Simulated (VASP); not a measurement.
# TiPd (P4/mmm) in VASP: further runs, part 2 of 2

VASP 6.6.1. The steps go on from the part before.

### Step 5. Single point, PBEsol

Contents of INCAR:

```
SYSTEM = TiPd
PREC = Accurate
ENCUT = 520
EDIFF = 1E-7
ISMEAR = 0
SIGMA = 0.15
LREAL = .FALSE.
LASPH = .TRUE.
NELM = 60
ALGO = Fast
ISIF = 2
LWAVE = .FALSE.
LCHARG = .TRUE.
GGA = PS
LELF = .TRUE.
LVHAR = .TRUE.
NBANDS = 18
```

Contents of KPOINTS:

```
Automatic mesh
0
G
  16 16 16
  0 0 0
```

Contents of POSCAR:

```
TiPd
1.0
    2.9924945718      0.0000000000      0.0000000000
    0.0000000000      2.9924945718      0.0000000000
    0.0000000000      0.0000000000      3.5909934862
Ti Pd
1 1
Direct
    0.5000000000      0.5000000000      0.5000000000
    0.0000000000      0.0000000000      0.0000000000
```

Potentials or basis: VASP PAW PBE potentials, release 64 (Ti_sv, Pd).

Run with:

```
> cat potpaw_PBE.64/Ti_sv/POTCAR potpaw_PBE.64/Pd/POTCAR > POTCAR
> mpirun -np 1 vasp_std > vasp.out
```

OUTCAR:

```text
SYSTEM = TiPd
   PREC = Accurate
   ENCUT = 520
   EDIFF = 1E-7
   ISMEAR = 0
   LREAL = .FALSE.
   LASPH = .TRUE.
   NELM = 60
   ISIF = 2
   GGA = PS

 ion  position               nearest neighbor table
   1  0.500  0.500  0.500-   2 2.78   2 2.78   2 2.78   2 2.78   2 2.78   2 2.78   2 2.78   2 2.78

   2  0.000  0.000  0.000-   1 2.78   1 2.78   1 2.78   1 2.78   1 2.78   1 2.78   1 2.78   1 2.78

  LATTYP: Found a simple tetragonal cell.
 ALAT       =     2.9924945718
 C/A-ratio  =     1.2000000000

  Lattice vectors:

 A1 = (   2.9924945718,   0.0000000000,   0.0000000000)
 A2 = (   0.0000000000,   2.9924945718,   0.0000000000)
 A3 = (   0.0000000000,   0.0000000000,   3.5909934862)

Analysis of symmetry for initial positions (statically):
=====================================================================
 Subroutine PRICEL returns:
 Original cell was already a primitive cell.

 Routine SETGRP: Setting up the symmetry group for a
 simple tetragonal supercell.

 Subroutine GETGRP returns: Found 16 space group operations
 (whereof 16 operations were pure point group operations)
 out of a pool of 16 trial point group operations.

The static configuration has the point symmetry D_4h.

Analysis of symmetry for dynamics (positions and initial velocities):
=====================================================================
 Subroutine PRICEL returns:
 Original cell was already a primitive cell.

 Routine SETGRP: Setting up the symmetry group for a
 simple tetragonal supercell.

 Subroutine GETGRP returns: Found 16 space group operations
 (whereof 16 operations were pure point group operations)
 out of a pool of 16 trial point group operations.

The dynamic configuration has the point symmetry D_4h.

 Subroutine INISYM returns: Found 16 space group operations
 (whereof 16 operations are pure point group operations),
 and found     1 'primitive' translations

----------------------------------------------------------------------------------------

                                     Primitive cell
[... 112 lines left out ...]
  volume/ion in A,a.u.               =      16.08       108.50
  Fermi-wavevector in a.u.,A,eV,Ry     =   1.442520  2.725968 28.311885  2.080865
  Thomas-Fermi vector in A             =   2.561031
   LORBIT       =      0    0 simple, 1 ext, 2 COOP (PROOUT), +10 PAW based schemes
   GGA     = PS    functional components
   LHFCALC =     F    Hartree Fock is set to
   AEXX    =    0.0000 exact exchange contribution
   IVDW    =     0    specifies the selected vdW correction
   LEPSILON=     F    determine dielectric tensor
   LRPA    =     F    only Hartree local field effects (RPA)
 non-spin polarized calculation
 RMM-DIIS sequential band-by-band and
 Gauss-broadening in eV      SIGMA  =   0.15
  energy-cutoff  :      520.00
  volume of cell :       32.16
 maximum number of plane-waves:       890
 NGX is ok and might be reduce to    24
   NGX = 11   NGY = 11   NGZ = 13

 number of electron      22.0000000 magnetization

 Free energy of the ion-electron system (eV)
  ---------------------------------------------------
  ext. energy  EPLUGINS =         0.00000000
  ---------------------------------------------------
  free energy    TOTEN  =       -15.29805642 eV

  energy without entropy =      -15.26270551  energy(sigma->0) =      -15.28038097

 E-fermi :   9.3920     XC(G=0): -12.4424

 val. band max:        9.3907284585   @ k =   0.1250   0.0625   0.0625
 cond. band min:       9.3957553660   @ k =   0.3125   0.3125   0.2500
 fundamental gap:      0.0050269075
 Fermi energy:         9.3920236088

 k-point     1 :       0.0000    0.0000    0.0000
  band No.  band energies     occupation
      1     -47.7179      2.00000
      2     -24.0788      2.00000
      3     -23.8824      2.00000
      4     -23.8824      2.00000
      5       2.1571      2.00000
      6       4.2786      2.00000
[... 481 lines left out ...]
      5       5.0142      2.00000
      6       5.3950      2.00000
[... 10 lines left out ...]
     17      22.0336      0.00000
     18      22.1884      0.00000

 [... further k-points ...]

------------------------ aborting loop because EDIFF is reached ----------------------------------------

  FORCE on cell =-STRESS in cart. coord.  units (eV):
  Direction    XX          YY          ZZ          XY          YZ          ZX
  --------------------------------------------------------------------------------------
  -------------------------------------------------------------------------------------
  Total       -2.0777576     -2.0777576     -1.1552505      0.0000000      0.0000000      0.0000000
  in kB     -103.5199639   -103.5199639    -57.5579570      0.0000000      0.0000000      0.0000000
  external PRESSURE =     -88.1992949 kB  Pullay stress =       0.0000000 kB

 VOLUME and BASIS-vectors are now :
 -----------------------------------------------------------------------------
  energy-cutoff  :      520.00
  volume of cell :       32.16
      direct lattice vectors                 reciprocal lattice vectors
     2.992494572  0.000000000  0.000000000     0.334169361  0.000000000  0.000000000
     0.000000000  2.992494572  0.000000000     0.000000000  0.334169361  0.000000000
     0.000000000  0.000000000  3.590993486     0.000000000  0.000000000  0.278474468

 POSITION                                       TOTAL-FORCE (eV/Angst)
 -----------------------------------------------------------------------------------
      1.49625      1.49625      1.79550         0.000000      0.000000      0.000000
      0.00000      0.00000      0.00000         0.000000      0.000000      0.000000
 -----------------------------------------------------------------------------------
    total drift:                                0.000000      0.000000     -0.000000

  FREE ENERGIE OF THE ION-ELECTRON SYSTEM (eV)
  ---------------------------------------------------
  free  energy   TOTEN  =       -15.2980564240 eV

  energy  without entropy=      -15.2627055147  energy(sigma->0) =      -15.28038097
```

OSZICAR:

```text
N       E                     dE             d eps       ncg     rms          rms(c)
DAV:   1     0.191686530337E+03    0.19169E+03   -0.11234E+04 14580   0.138E+03
DAV:   2    -0.324492414087E+01   -0.19493E+03   -0.18906E+03 15218   0.365E+02
DAV:   3    -0.169196677932E+02   -0.13675E+02   -0.13509E+02 22608   0.883E+01
[... 25 lines left out ...]
RMM:  29    -0.152980557873E+02   -0.26730E-06   -0.26827E-06 10307   0.386E-03    0.530E-04
RMM:  30    -0.152980560430E+02   -0.25578E-06   -0.26387E-06  9971   0.343E-03    0.610E-04
RMM:  31    -0.152980561883E+02   -0.14530E-06   -0.15110E-06  9675   0.306E-03    0.687E-04
RMM:  32    -0.152980563369E+02   -0.14860E-06   -0.15071E-06  9911   0.285E-03    0.571E-04
RMM:  33    -0.152980564240E+02   -0.87085E-07   -0.87788E-07  9830   0.259E-03
   1 F= -.15298056E+02 E0= -.15280381E+02  d E =-.353509E-01
```

Wall time 8.8 min (1 thread of Intel Xeon 8259CL, shared host); peak memory 0.35 GiB.

Results:

- Free energy: -15.2981 eV
- Pressure: -8.8 GPa
- Band gap on the k mesh: zero (bands 11 and 12 overlap by 2.79 eV)

Stress tensor (GPa, compression positive):
```
-10.35   0.00   0.00
  0.00 -10.35   0.00
  0.00   0.00  -5.76
```

Levels at points of the mesh, in eV from the Fermi level:
| k point | band 9 | band 10 | band 11 | band 12 | band 13 | band 14 |
| --- | --- | --- | --- | --- | --- | --- |
| (0.00, 0.00, 0.00) | -3.05 | -2.35 | -0.08 | 0.79 | 2.32 | 2.32 |
| (0.50, 0.00, 0.00) | -3.05 | -2.57 | -0.60 | -0.35 | 0.29 | 0.89 |
| (0.50, 0.50, 0.00) | -1.43 | 0.09 | 1.47 | 1.47 | 1.88 | 2.21 |
| (0.00, 0.00, 0.50) | -2.89 | -2.20 | -1.87 | -0.98 | 1.06 | 1.06 |
| (0.50, 0.00, 0.50) | -2.52 | -0.53 | 0.19 | 0.33 | 0.33 | 2.08 |
| (0.50, 0.50, 0.50) | -1.92 | -1.42 | -1.33 | -1.33 | 2.04 | 2.98 |

Caveat: the cell stands under tension; the PAW data sets were made with another functional, which shifts forces and pressure a little.

### Step 6. Single point, PBEsol

Contents of INCAR:

```
SYSTEM = TiPd
ALGO = Fast ; EDIFF = 1E-7
ENCUT = 520 ; GGA = PS
ISIF = 2 ; ISMEAR = 0
LASPH = .TRUE. ; LCHARG = .TRUE.
LELF = .TRUE. ; LREAL = .FALSE.
LVHAR = .TRUE. ; LWAVE = .FALSE.
NBANDS = 18 ; NELM = 60
PREC = Accurate ; SIGMA = 0.15
```

Contents of KPOINTS:

```
k-points
0
G
  16 16 16
  0 0 0
```

Contents of POSCAR:

```
TiPd
1.0
    3.4545826359      0.0000000000      0.0000000000
    0.0000000000      3.4545826359      0.0000000000
    0.0000000000      0.0000000000      2.6945744560
Ti Pd
1 1
Direct
    0.5000000000      0.5000000000      0.5000000000
    0.0000000000      0.0000000000      0.0000000000
```

Potentials or basis: VASP PAW PBE potentials, release 64 (Ti_sv, Pd).

Run with:

```
> cat potpaw_PBE.64/Ti_sv/POTCAR potpaw_PBE.64/Pd/POTCAR > POTCAR
> mpirun -np 1 vasp_std > vasp.out
```

It took 11 min on 1 thread of Intel Xeon 8259CL, shared host; peak memory 0.35 GiB.

The run converged. Its results:

```
Free energy            : -15.2435 eV
Pressure               : -7.1 GPa
Band gap on the k mesh : zero (bands 11 and 12 overlap by 2.58 eV)
```

Stress tensor (GPa, compression positive):
```
-10.90   0.00   0.00
  0.00 -10.90   0.00
  0.00   0.00   0.48
```

Levels at points of the mesh, in eV from the Fermi level:
```csv
k point,band 7,band 8,band 9,band 10,band 11,band 12,band 13,band 14,band 15,band 16
"(0.00, 0.00, 0.00)",-5.02,-3.61,-2.14,-2.14,-0.51,1.12,2.29,2.66,2.66,5.79
"(0.50, 0.00, 0.00)",-3.66,-3.44,-2.22,-1.98,-1.41,-1.01,0.02,1.98,2.12,2.39
"(0.50, 0.50, 0.00)",-2.49,-2.49,-2.33,-1.93,-0.40,-0.40,-0.40,1.81,2.66,2.66
"(0.00, 0.00, 0.50)",-3.83,-3.58,-2.74,-2.24,-0.26,-0.26,-0.07,1.37,1.98,5.12
"(0.50, 0.00, 0.50)",-4.42,-3.96,-1.95,0.54,1.36,1.38,1.71,1.73,2.32,3.18
"(0.50, 0.50, 0.50)",-3.68,-2.10,-1.75,-1.75,-1.32,-0.80,2.10,3.04,7.80,7.86
```

Caveat: the cell stands under tension; the PAW data sets were made with another functional, which shifts forces and pressure a little.

### Step 7. Summary

| cell | further INCAR settings | gap on the mesh (eV) | pressure (GPa) |
| --- | --- | --- | --- |
| a = 3.570, b = 3.570, c = 2.524 Å, 2 atoms | ALGO = Fast; EDIFF = 1e-06; NBANDS = 18 | none | -3.5 |
| a = 2.833, b = 2.833, c = 4.006 Å, 2 atoms | ALGO = Fast; EDIFF = 1e-06; NBANDS = 18 | none | -11.3 |
| a = 3.357, b = 3.357, c = 2.853 Å, 2 atoms | ALGO = Fast; EDIFF = 1e-06; NBANDS = 18 | none | -7.8 |
| a = 2.992, b = 2.992, c = 3.591 Å, 2 atoms | ALGO = Fast; EDIFF = 1e-07; NBANDS = 18 | none | -8.8 |
| a = 3.455, b = 3.455, c = 2.695 Å, 2 atoms | ALGO = Fast; EDIFF = 1e-07; NBANDS = 18 | none | -7.1 |

Alike in all rows: task single point; level PBEsol; potentials or basis VASP PAW PBE potentials, release 64 (Ti_sv, Pd); no spin polarisation; k mesh 16 × 16 × 16; cutoff (eV) 520; smearing gaussian 0.15 eV.

Caveats: the cell stands under tension; the PAW data sets were made with another functional, which shifts forces and pressure a little.

Total energies depend on the potentials used, so only differences within one code and one set of settings carry meaning.
